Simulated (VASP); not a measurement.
# EuCuSeF (P4/nmm) in VASP: single point with PBEsol+U

Aim: the single point of EuCuSeF with PBEsol+U.

Everything below comes from runs of VASP 6.6.1. Logs are shortened: lines on timing, memory, paths and dates and some standing lists are left out, and cuts for length are marked.

## 1. The cell of the first run

Symmetry: P4/nmm, No. 129, tetragonal system. The conventional cell has a = 4.057 Å, b = 4.057 Å, c = 8.815 Å, α = 90.00°, β = 90.00°, γ = 90.00°. Within 3.3 Å of Eu (site symmetry 4mm) lie 4 F at 2.50 Å and 4 Se at 3.22 Å. Se (site symmetry 4mm) has 4 Cu at 2.51 Å and 4 Eu at 3.22 Å within 3.3 Å. Within 3.3 Å of Cu (site symmetry -4m2) lie 4 Se at 2.51 Å and 4 Cu at 2.87 Å. F (site symmetry -4m2) has 4 Eu at 2.50 Å and 4 F at 2.87 Å within 3.3 Å.

## 2. Single point, PBEsol+U, collinear spin, ferromagnetic start

Contents of INCAR:

```
PREC = Accurate ; ENCUT = 520
EDIFF = 1E-6 ; ISMEAR = -1
SIGMA = 0.02 ; LREAL = F
LASPH = T ; NELM = 150
ALGO = Normal ; ISIF = 2
LWAVE = F ; LCHARG = F
ISPIN = 2 ; MAGMOM = 7 7 0 0 0 0 0 0
LORBIT = 11 ; LMAXMIX = 6
LDAU = T ; LDAUTYPE = 2
LDAUL = 3 -1 -1 -1 ; LDAUU = 5 0 0 0
LDAUJ = 0 0 0 0 ; LDAUPRINT = 1
GGA = PS ; NBANDS = 55
```

Contents of KPOINTS:

```
Automatic mesh
0
Gamma
  5 5 3
```

Contents of POSCAR:

```
EuCuSeF
1.0
    4.0570000000      0.0000000000      0.0000000000
    0.0000000000      4.0570000000      0.0000000000
    0.0000000000      0.0000000000      8.8150000000
Eu Se Cu F
2 2 2 2
Direct
    0.0000000000      0.5000000000      0.6657593632
    0.5000000000      0.0000000000      0.3342406368
    0.0000000000      0.5000000000      0.1673696304
    0.5000000000      0.0000000000      0.8326303696
    0.0000000000      0.0000000000      0.0000000000
    0.5000000000      0.5000000000      0.0000000000
    0.0000000000      0.0000000000      0.5000000000
    0.5000000000      0.5000000000      0.5000000000
```

Potentials or basis: VASP PAW PBE potentials, release 64 (Eu, Se, Cu, F).

Launch:

```console
$ cat potpaw_PBE.64/Eu/POTCAR potpaw_PBE.64/Se/POTCAR potpaw_PBE.64/Cu/POTCAR potpaw_PBE.64/F/POTCAR > POTCAR
$ mpirun -np 1 vasp_std > vasp.out
```

OUTCAR:

```text
PREC = Accurate
   ENCUT = 520
   EDIFF = 1E-6
   ISMEAR = -1
   LREAL = F
   LASPH = T
   NELM = 150
   ISIF = 2
   ISPIN = 2
   LORBIT = 11
   GGA = PS

 ion  position               nearest neighbor table
   1  0.000  0.500  0.666-   7 2.50   8 2.50   7 2.50   8 2.50
   2  0.500  0.000  0.334-   7 2.50   8 2.50   8 2.50   7 2.50
   3  0.000  0.500  0.167-   5 2.51   6 2.51   5 2.51   6 2.51
   4  0.500  0.000  0.833-   5 2.51   6 2.51   6 2.51   5 2.51
   5  0.000  0.000  0.000-   3 2.51   4 2.51   3 2.51   4 2.51
   6  0.500  0.500  0.000-   3 2.51   4 2.51   4 2.51   3 2.51
   7  0.000  0.000  0.500-   1 2.50   2 2.50   1 2.50   2 2.50
   8  0.500  0.500  0.500-   1 2.50   2 2.50   2 2.50   1 2.50

  LATTYP: Found a simple tetragonal cell.
 ALAT       =     4.0570000000
 C/A-ratio  =     2.1727877742

  Lattice vectors:

 A1 = (   4.0570000000,   0.0000000000,   0.0000000000)
 A2 = (   0.0000000000,   4.0570000000,   0.0000000000)
 A3 = (   0.0000000000,   0.0000000000,   8.8150000000)

Analysis of symmetry for initial positions (statically):
=====================================================================
 Subroutine PRICEL returns:
 Original cell was already a primitive cell.

 Routine SETGRP: Setting up the symmetry group for a
 simple tetragonal supercell.

 Subroutine GETGRP returns: Found 16 space group operations
 (whereof  8 operations were pure point group operations)
 out of a pool of 16 trial point group operations.

The static configuration has the point symmetry D_2d.
 The point group associated with its full space group is D_4h.

Analysis of symmetry for dynamics (positions and initial velocities):
=====================================================================
 Subroutine PRICEL returns:
 Original cell was already a primitive cell.

 Routine SETGRP: Setting up the symmetry group for a
 simple tetragonal supercell.

 Subroutine GETGRP returns: Found 16 space group operations
 (whereof  8 operations were pure point group operations)
 out of a pool of 16 trial point group operations.

The dynamic configuration has the point symmetry D_2d.
 The point group associated with its full space group is D_4h.

Analysis of structural, dynamic, and magnetic symmetry:
=====================================================================
 Subroutine PRICEL returns:
 Original cell was already a primitive cell.

 Routine SETGRP: Setting up the symmetry group for a
 simple tetragonal supercell.

 Subroutine GETGRP returns: Found 16 space group operations
 (whereof  8 operations were pure point group operations)
 out of a pool of 16 trial point group operations.

The overall configuration has the point symmetry D_2d.
 The point group associated with its full space group is D_4h.

 Subroutine INISYM returns: Found 16 space group operations
 (whereof  8 operations are pure point group operations),
 and found     1 'primitive' translations

----------------------------------------------------------------------------------------

                                     Primitive cell

  volume of cell :     145.0883

  direct lattice vectors                    reciprocal lattice vectors
     4.057000000  0.000000000  0.000000000     0.246487552  0.000000000  0.000000000
[... 196 lines left out ...]
  o =  0.0019  v =  0.0000  0.0000  0.0000  0.0000  0.0000  0.0000  0.0000  0.0000  0.0000  0.0000  1.0000  0.0000 -0.0000  0.0000      0.0000  0.0000  0.0000  0.0000  0.0000  0.0000  0.0000  0.0000  0.0000  0.0000  0.0000  0.0000  0.0000  0.0000
  o =  0.0020  v =  0.0000  0.0000  0.0000  0.0000  0.0000  0.0000  0.0000 -0.0000 -0.0000  0.0000  0.0000 -0.5698 -0.0000 -0.8218      0.0000  0.0000  0.0000  0.0000  0.0000  0.0000  0.0000  0.0000  0.0000  0.0000  0.0000  0.0000  0.0000  0.0000
  o =  0.0020  v =  0.0000  0.0000  0.0000  0.0000  0.0000  0.0000  0.0000  0.8218 -0.0000 -0.5698  0.0000 -0.0000 -0.0000 -0.0000      0.0000  0.0000  0.0000  0.0000  0.0000  0.0000  0.0000  0.0000  0.0000  0.0000  0.0000  0.0000  0.0000  0.0000
  o =  0.0023  v =  0.0000  0.0000  0.0000  0.0000  0.0000  0.0000  0.0000  0.0000 -1.0000  0.0000  0.0000  0.0000  0.0000  0.0000      0.0000  0.0000  0.0000  0.0000  0.0000  0.0000  0.0000  0.0000  0.0000  0.0000  0.0000  0.0000  0.0000  0.0000
  o =  0.0045  v =  0.0000  0.0000  0.0000  0.0000  0.0000  0.0000  0.0000  0.0000  0.0000 -0.0000  0.0000  0.0000  1.0000 -0.0000      0.0000  0.0000  0.0000  0.0000  0.0000  0.0000  0.0000  0.0000  0.0000  0.0000  0.0000  0.0000  0.0000  0.0000
  o =  0.9747  v =  0.0000 -0.0000  0.0000 -0.0000 -0.0000 -1.0000 -0.0000  0.0000  0.0000  0.0000  0.0000  0.0000  0.0000  0.0000      0.0000  0.0000  0.0000  0.0000  0.0000  0.0000  0.0000  0.0000  0.0000  0.0000  0.0000  0.0000  0.0000  0.0000
  o =  0.9767  v =  0.0000  0.0000  0.0000 -1.0000  0.0000  0.0000  0.0000  0.0000  0.0000  0.0000  0.0000  0.0000  0.0000  0.0000      0.0000  0.0000  0.0000  0.0000  0.0000  0.0000  0.0000  0.0000  0.0000  0.0000  0.0000  0.0000  0.0000  0.0000
  o =  0.9770  v =  0.7648 -0.0000 -0.6442 -0.0000  0.0000 -0.0000  0.0000  0.0000  0.0000  0.0000  0.0000  0.0000  0.0000  0.0000      0.0000  0.0000  0.0000  0.0000  0.0000  0.0000  0.0000  0.0000  0.0000  0.0000  0.0000  0.0000  0.0000  0.0000
  o =  0.9770  v = -0.0000 -0.0000  0.0000  0.0000  0.6442 -0.0000  0.7648  0.0000  0.0000  0.0000  0.0000  0.0000  0.0000  0.0000      0.0000  0.0000  0.0000  0.0000  0.0000  0.0000  0.0000  0.0000  0.0000  0.0000  0.0000  0.0000  0.0000  0.0000
  o =  0.9782  v =  0.6442  0.0000  0.7648  0.0000  0.0000  0.0000  0.0000  0.0000  0.0000  0.0000  0.0000  0.0000  0.0000  0.0000      0.0000  0.0000  0.0000  0.0000  0.0000  0.0000  0.0000  0.0000  0.0000  0.0000  0.0000  0.0000  0.0000  0.0000
  o =  0.9782  v =  0.0000  0.0000 -0.0000 -0.0000 -0.7648  0.0000  0.6442  0.0000  0.0000  0.0000  0.0000  0.0000  0.0000  0.0000      0.0000  0.0000  0.0000  0.0000  0.0000  0.0000  0.0000  0.0000  0.0000  0.0000  0.0000  0.0000  0.0000  0.0000
  o =  0.9802  v =  0.0000 -1.0000  0.0000 -0.0000 -0.0000  0.0000  0.0000  0.0000  0.0000  0.0000  0.0000  0.0000  0.0000  0.0000      0.0000  0.0000  0.0000  0.0000  0.0000  0.0000  0.0000  0.0000  0.0000  0.0000  0.0000  0.0000  0.0000  0.0000

 number of electron      81.9999968 magnetization      14.0000131

 Free energy of the ion-electron system (eV)
  ---------------------------------------------------
  ext. energy  EPLUGINS =         0.00000000
  ---------------------------------------------------
  free energy    TOTEN  =       -58.43236435 eV

  energy without entropy =      -58.43236435  energy(sigma->0) =      -58.43236435

 E-fermi :   4.6478     XC(G=0): -10.6560

 val. band max:        4.2473151855   @ k =   0.0000   0.0000   0.3333
 cond. band min:       5.0310218701   @ k =   0.0000   0.0000   0.0000
 fundamental gap:      0.7837066846
 Fermi energy:         4.6478304826

 spin component 1

 k-point     1 :       0.0000    0.0000    0.0000
  band No.  band energies     occupation
      1     -35.7018      1.00000
      2     -35.6790      1.00000
      3     -20.2210      1.00000
      4     -19.7051      1.00000
      5     -14.6852      1.00000
      6     -14.6852      1.00000
[... 661 lines left out ...]
     52       7.7805      0.00000
     53       8.6187      0.00000
 Fermi energy:         4.6478304826

 spin component 2

 k-point     1 :       0.0000    0.0000    0.0000
  band No.  band energies     occupation
      1     -32.5928      1.00000
      2     -32.5568      1.00000
      3     -20.1729      1.00000
      4     -19.7285      1.00000
      5     -12.4529      1.00000
      6     -12.4529      1.00000
[... 661 lines left out ...]
     52      12.8358      0.00000
     53      13.0952      0.00000
 [bands above 53 left out]

------------------------ aborting loop because EDIFF is reached ----------------------------------------

  FORCE on cell =-STRESS in cart. coord.  units (eV):
  Direction    XX          YY          ZZ          XY          YZ          ZX
  --------------------------------------------------------------------------------------
  -------------------------------------------------------------------------------------
  Total       -2.7190891     -2.7190891     -2.4407524      0.0000000      0.0000000      0.0000000
  in kB      -30.0262911    -30.0262911    -26.9526818      0.0000000      0.0000000      0.0000000
  external PRESSURE =     -29.0017547 kB  Pullay stress =       0.0000000 kB

 VOLUME and BASIS-vectors are now :
 -----------------------------------------------------------------------------
  energy-cutoff  :      520.00
  volume of cell :      145.09
      direct lattice vectors                 reciprocal lattice vectors
     4.057000000  0.000000000  0.000000000     0.246487552  0.000000000  0.000000000
     0.000000000  4.057000000  0.000000000     0.000000000  0.246487552  0.000000000
     0.000000000  0.000000000  8.815000000     0.000000000  0.000000000  0.113442995

 POSITION                                       TOTAL-FORCE (eV/Angst)
 -----------------------------------------------------------------------------------
      0.00000      2.02850      5.86867         0.000000     -0.000000     -0.020311
      2.02850      0.00000      2.94633        -0.000000     -0.000000      0.020311
      0.00000      2.02850      1.47536        -0.000000     -0.000000      0.048747
      2.02850      0.00000      7.33964         0.000000      0.000000     -0.048747
      0.00000      0.00000      0.00000         0.000000      0.000000      0.000000
      2.02850      2.02850      0.00000         0.000000     -0.000000      0.000000
      0.00000      0.00000      4.40750         0.000000     -0.000000      0.000000
      2.02850      2.02850      4.40750         0.000000      0.000000      0.000000
 -----------------------------------------------------------------------------------
    total drift:                                0.000000      0.000000     -0.000000

  FREE ENERGIE OF THE ION-ELECTRON SYSTEM (eV)
  ---------------------------------------------------
  free  energy   TOTEN  =       -58.4323643480 eV

  energy  without entropy=      -58.4323643479  energy(sigma->0) =      -58.43236435

 total charge

# of ion       s       p       d       f       tot
--------------------------------------------------
    1        2.016   5.757   0.223   6.849  14.844
    2        2.016   5.757   0.223   6.849  14.844
    3        1.428   2.395   0.047   0.000   3.870
    4        1.428   2.395   0.047   0.000   3.870
    5        0.339   0.321   9.278   0.000   9.938
    6        0.339   0.321   9.278   0.000   9.938
    7        1.733   4.352   0.000   0.000   6.084
    8        1.733   4.352   0.000   0.000   6.084
--------------------------------------------------
tot         11.033  25.648  19.095  13.698  69.473

 magnetization (x)

# of ion       s       p       d       f       tot
--------------------------------------------------
    1       -0.014  -0.108   0.036   6.820   6.734
    2       -0.014  -0.108   0.036   6.820   6.734
    3       -0.002  -0.020   0.002   0.000  -0.020
    4       -0.002  -0.020   0.002   0.000  -0.020
    5       -0.000  -0.001  -0.008   0.000  -0.009
    6       -0.000  -0.001  -0.008   0.000  -0.009
    7       -0.001  -0.019   0.000   0.000  -0.020
    8       -0.001  -0.019   0.000   0.000  -0.020
--------------------------------------------------
tot         -0.034  -0.296   0.060  13.640  13.370
```

Run time: 5.9 min. Hardware: 1 thread of AMD EPYC 7R13 (Zen 3), shared host; peak memory 0.37 GiB.

Results:

- Free energy: -58.4324 eV
- Pressure: -2.9 GPa
- Largest force: 0.049 eV/Å
- Band gap on the k mesh: 0.78 eV
- Net moment: 14.00 μB per cell
- Site moments: Eu +6.73; Se -0.02; Cu -0.01; F -0.02 μB
- Valence electrons inside the program's atomic spheres: Eu 14.84; Se 3.87; Cu 9.94; F 6.08

Forces on the atoms (eV/Å):
```
Eu   0.000  0.000 -0.020
Eu   0.000  0.000  0.020
Se   0.000  0.000  0.049
Se   0.000  0.000 -0.049
Cu   0.000  0.000  0.000
Cu   0.000  0.000  0.000
F    0.000  0.000  0.000
F    0.000  0.000  0.000
```

Levels at points of the mesh, in eV from the valence-band top:
Spin up:
```
           k point  band 44  band 45  band 46  band 47  band 48  band 49  band 50  band 51  band 52  band 53
(0.00, 0.00, 0.00)    -0.31    -0.31    -0.30     0.00     0.00     0.78     1.54     1.89     2.55     4.21
```
Spin down:
```tsv
k point	band 30	band 31	band 32	band 33	band 34	band 35	band 36	band 37	band 38	band 39
(0.00, 0.00, 0.00)	-1.74	-1.55	-1.00	-0.20	-0.20	1.05	1.74	2.17	2.65	4.99
```

Eigenvalues of the final occupation matrices:
| site | spin | trace | eigenvalues |
| --- | --- | --- | --- |
| site 1 f | 1 | 6.84 | 0.97 0.98 0.98 0.98 0.98 0.98 0.98 |
| site 1 f | 2 | 0.02 | 0.00 0.00 0.00 0.00 0.00 0.00 0.00 |
| site 2 f | 1 | 6.84 | 0.97 0.98 0.98 0.98 0.98 0.98 0.98 |
| site 2 f | 2 | 0.02 | 0.00 0.00 0.00 0.00 0.00 0.00 0.00 |

Caveat: the PAW data sets were made with another functional, which shifts forces and pressure a little; spin-orbit coupling is left out, which moves the levels of the heavy elements.
